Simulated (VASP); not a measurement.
# Vibrations of BaNi2As2 at several levels of theory

Aim: the vibrations of BaNi2As2 at the zone centre, at several levels of theory. The starting structure is a computed structure from the Materials Project.

Program: VASP 6.6.1. Level of theory: Kohn-Sham DFT with plane waves and PAW; LDA, PBEsol and PBE. Results are calculated unless marked as measured.

## (1) Set-up

Symmetry: I4/mmm, No. 139, tetragonal system. Conventional cell: a = 4.104 Å, b = 4.104 Å, c = 11.969 Å, α = 90.00°, β = 90.00°, γ = 90.00°. Nearest to Ba lie 10 As at 3.45 to 4.11 Å and 8 Ni at 3.63 Å and 4 Ba at 4.10 Å. Nearest to As lie 4 Ni at 2.34 Å and 5 Ba at 3.45 to 4.11 Å and 9 As at 3.67 to 4.10 Å. Ni has 4 As at 2.34 Å and 4 Ni at 2.90 Å and 4 Ba at 3.63 Å nearest. Farther neighbours are not listed.

Coordinates:

```cif
data_structure
_symmetry_space_group_name_H-M 'P 1'
_symmetry_Int_Tables_number 1
_cell_length_a 4.1040
_cell_length_b 4.1040
_cell_length_c 6.6510
_cell_angle_alpha 107.971
_cell_angle_beta 72.029
_cell_angle_gamma 90.000
_cell_volume 100.80
loop_
_atom_site_label
_atom_site_type_symbol
_atom_site_fract_x
_atom_site_fract_y
_atom_site_fract_z
_atom_site_occupancy
Ba1 Ba 0.00000 0.00000 0.00000 1
As2 As 0.65624 0.34376 0.68751 1
As3 As 0.34376 0.65624 0.31249 1
Ni4 Ni 0.25000 0.25000 0.50000 1
Ni5 Ni 0.75000 0.75000 0.50000 1
```

## (2) Modes with LDA

LDA, the lowest rung, knows the local density alone. The cell comes from a relaxation at this level, not shown (94.52 Å³).

INCAR reads:

```
SYSTEM = BaNi2As2
PREC = Accurate
ENCUT = 450
EDIFF = 1E-08
NELM = 100
ISMEAR = 1
SIGMA = 0.15
LREAL = .FALSE.
ALGO = Normal
GGA = CA
NBANDS = 30
ISPIN = 2
MAGMOM = 0 0 0 1 1
LASPH = .TRUE.
LMAXMIX = 4
LORBIT = 11
LWAVE = .FALSE.
LCHARG = .FALSE.
KPAR = 8
IBRION = 6
NFREE = 2
POTIM = 0.015
NSW = 1
ISIF = 2
```

POSCAR reads:

```
BaNi2As2
1.0
    0.0000000000     -4.0363989350      0.0000000000
   -4.0363989350      0.0000000000      0.0000000000
    2.0181994676     -2.0181994676     -5.8017160990
Ba As Ni
1 2 2
Direct
    0.0000000000      0.0000000000      0.0000000000
    0.6533457572      0.3466542428      0.6933084854
    0.3466542428      0.6533457572      0.3066915146
    0.2500000000      0.2500000000      0.5000000000
    0.7500000000      0.7500000000      0.5000000000
```

KPOINTS reads:

```
Automatic mesh
0
Gamma
10 10 10
0 0 0
```

PAW data sets: Ba_sv, As and Ni (LDA family, release 64).

Launch:

```bash
$ mpirun -np 8 vasp_std
```

What it wrote:

```text
[banner, memory and clock lines left out]
running    8 mpi-ranks, on    1 nodes
 distrk:  each k-point on    1 cores,    8 groups
 distr:  one band on    1 cores,    1 groups

 POSCAR found type information on POSCAR BaAsNi
 POSCAR found :  3 types and       5 ions
|                                                                             |
|           W    W    AA    RRRRR   N    N  II  N    N   GGGG   !!!           |
|           W    W   A  A   R    R  NN   N  II  NN   N  G    G  !!!           |
|           W    W  A    A  R    R  N N  N  II  N N  N  G       !!!           |
|           W WW W  AAAAAA  RRRRR   N  N N  II  N  N N  G  GGG   !            |
|           WW  WW  A    A  R   R   N   NN  II  N   NN  G    G                |
|           W    W  A    A  R    R  N    N  II  N    N   GGGG   !!!           |
|                                                                             |
|     For optimal performance we recommend to set                             |
|       NCORE = 2 up to number-of-cores-per-socket                            |
|     NCORE specifies how many cores store one orbital (NPAR=cpu/NCORE).      |
|     This setting can greatly improve the performance of VASP for DFT.       |
|     The default, NCORE=1 might be grossly inefficient on modern             |
|     multi-core architectures or massively parallel machines. Do your        |
|     Unfortunately you need to use the default for GW and RPA                |
|     calculations (for HF NCORE is supported but not extensively tested      |
|     yet).                                                                   |
|                                                                             |

 LDA part: xc-table for (Slater(with rela. corr.)+CA(PZ))
 , standard interpolation
 POSCAR, INCAR and KPOINTS ok, starting setup
 FFT: planning ... GRIDC
 FFT: planning ... GRID_SOFT
 FFT: planning ... GRID
 WAVECAR not read
 entering main loop
       N       E                     dE             d eps       ncg     rms          rms(c)
DAV:   1     0.271051668902E+03    0.27105E+03   -0.16040E+04 12240   0.125E+03
DAV:   2    -0.889678460583E+01   -0.27995E+03   -0.26621E+03 12672   0.295E+02
DAV:   3    -0.319818948763E+02   -0.23085E+02   -0.22444E+02 14826   0.980E+01
DAV:   4    -0.327537900776E+02   -0.77190E+00   -0.76673E+00 16776   0.161E+01
DAV:   5    -0.327747935238E+02   -0.21003E-01   -0.20995E-01 15876   0.252E+00    0.203E+01
DAV:   6    -0.432516311820E+02   -0.10477E+02   -0.10185E+02 15050   0.137E+02    0.362E+01
DAV:   7    -0.305498912176E+02    0.12702E+02   -0.24625E+01 15344   0.815E+01    0.901E+00
DAV:   8    -0.297309902226E+02    0.81890E+00   -0.56381E+00 18776   0.296E+01    0.328E+00
DAV:   9    -0.297406331986E+02   -0.96430E-02   -0.78549E-01 16430   0.593E+00    0.147E+00
DAV:  10    -0.297453177125E+02   -0.46845E-02   -0.44196E-02 17732   0.193E+00    0.577E-01
DAV:  11    -0.297456838704E+02   -0.36616E-03   -0.58258E-03 17300   0.607E-01    0.256E-01
DAV:  12    -0.297452735104E+02    0.41036E-03   -0.12934E-03 17508   0.297E-01    0.925E-02
DAV:  13    -0.297452877046E+02   -0.14194E-04   -0.14957E-04 15960   0.114E-01    0.512E-02
DAV:  14    -0.297452874110E+02    0.29352E-06   -0.16596E-05 16948   0.475E-02    0.300E-02
DAV:  15    -0.297452851704E+02    0.22406E-05   -0.84078E-06 19198   0.273E-02    0.107E-02
DAV:  16    -0.297452848183E+02    0.35215E-06   -0.10650E-06 19072   0.914E-03    0.654E-03
DAV:  17    -0.297452847356E+02    0.82626E-07   -0.46988E-07 18960   0.850E-03    0.108E-03
DAV:  18    -0.297452847424E+02   -0.67676E-08   -0.13805E-07 18404   0.249E-03    0.578E-04
DAV:  19    -0.297452847425E+02   -0.89585E-10   -0.72499E-09  7962   0.525E-04
   1 F= -.29745285E+02 E0= -.29745090E+02  d E =-.583050E-03  mag=    -0.0000
[... from here on, the cycles between the ionic steps are left out ...]
   2 F= -.29744890E+02 E0= -.29744696E+02  d E =-.582505E-03  mag=    -0.0000
   3 F= -.29744890E+02 E0= -.29744696E+02  d E =-.582421E-03  mag=     0.0000
   4 F= -.29744795E+02 E0= -.29744602E+02  d E =-.580791E-03  mag=    -0.0000
   5 F= -.29744795E+02 E0= -.29744602E+02  d E =-.580845E-03  mag=    -0.0000
   6 F= -.29744216E+02 E0= -.29744025E+02  d E =-.571772E-03  mag=     0.0000
   7 F= -.29744215E+02 E0= -.29744024E+02  d E =-.571697E-03  mag=     0.0000
   8 F= -.29744336E+02 E0= -.29744190E+02  d E =-.435958E-03  mag=     0.0000
   9 F= -.29744360E+02 E0= -.29744128E+02  d E =-.696464E-03  mag=     0.0000
  10 F= -.29744487E+02 E0= -.29744292E+02  d E =-.585362E-03  mag=    -0.0000
  11 F= -.29744489E+02 E0= -.29744294E+02  d E =-.585462E-03  mag=     0.0000
  12 F= -.29744510E+02 E0= -.29744320E+02  d E =-.567189E-03  mag=    -0.0000
 Finite differences progress:
  Degree of freedom:   6/  6
  Displacement:        1/  2
  Total:              11/ 12
 bond charge predicted
       N       E                     dE             d eps       ncg     rms          rms(c)
DAV:   1    -0.297436038095E+02    0.90574E-03   -0.32048E+00 20556   0.792E+00    0.227E-01
DAV:   2    -0.297453460701E+02   -0.17423E-02   -0.23592E-02 30280   0.138E+00    0.253E-01
DAV:   3    -0.297449381384E+02    0.40793E-03   -0.33966E-03 26324   0.118E+00    0.166E-01
DAV:   4    -0.297448051468E+02    0.13299E-03   -0.19127E-03 28734   0.868E-01    0.149E-01
DAV:   5    -0.297445279357E+02    0.27721E-03   -0.83982E-04 30604   0.541E-01    0.400E-02
DAV:   6    -0.297445104912E+02    0.17444E-04   -0.11328E-04 30660   0.113E-01    0.966E-03
DAV:   7    -0.297445098494E+02    0.64175E-06   -0.60969E-06 29880   0.241E-02    0.572E-03
DAV:   8    -0.297445095725E+02    0.27697E-06   -0.16222E-06 26120   0.133E-02    0.133E-03
DAV:   9    -0.297445095735E+02   -0.10396E-08   -0.10541E-07 27000   0.345E-03    0.516E-04
DAV:  10    -0.297445095713E+02    0.22069E-08   -0.97616E-09 13056   0.132E-03
  13 F= -.29744510E+02 E0= -.29744321E+02  d E =-.567173E-03  mag=    -0.0000
 Finite differences progress:
  Degree of freedom:   6/  6
  Displacement:        2/  2
  Total:              12/ 12
```

Run time: 21 min. Hardware: 8 MPI ranks of Intel Xeon Platinum 8488C (Sapphire Rapids), shared host; peak memory 12 GiB; 2.7 h of CPU time.

The logs omit lines about the potential files and the build; timing stands in the text.

(Continued in part 2 of 3.)

[Lines on the potential files, build, host, timing and source positions are cut from VASP's logs without a mark.]

[Logs are printed without paths, hosts, clocks, repeated set-up lines and the standing remarks that a program may print on its own settings, such as how far it seeks lower states.]

[Hosts, paths, dates, database ids (printed as entryN), source tags and the programs' standing remarks are cut or masked in the printed files.]
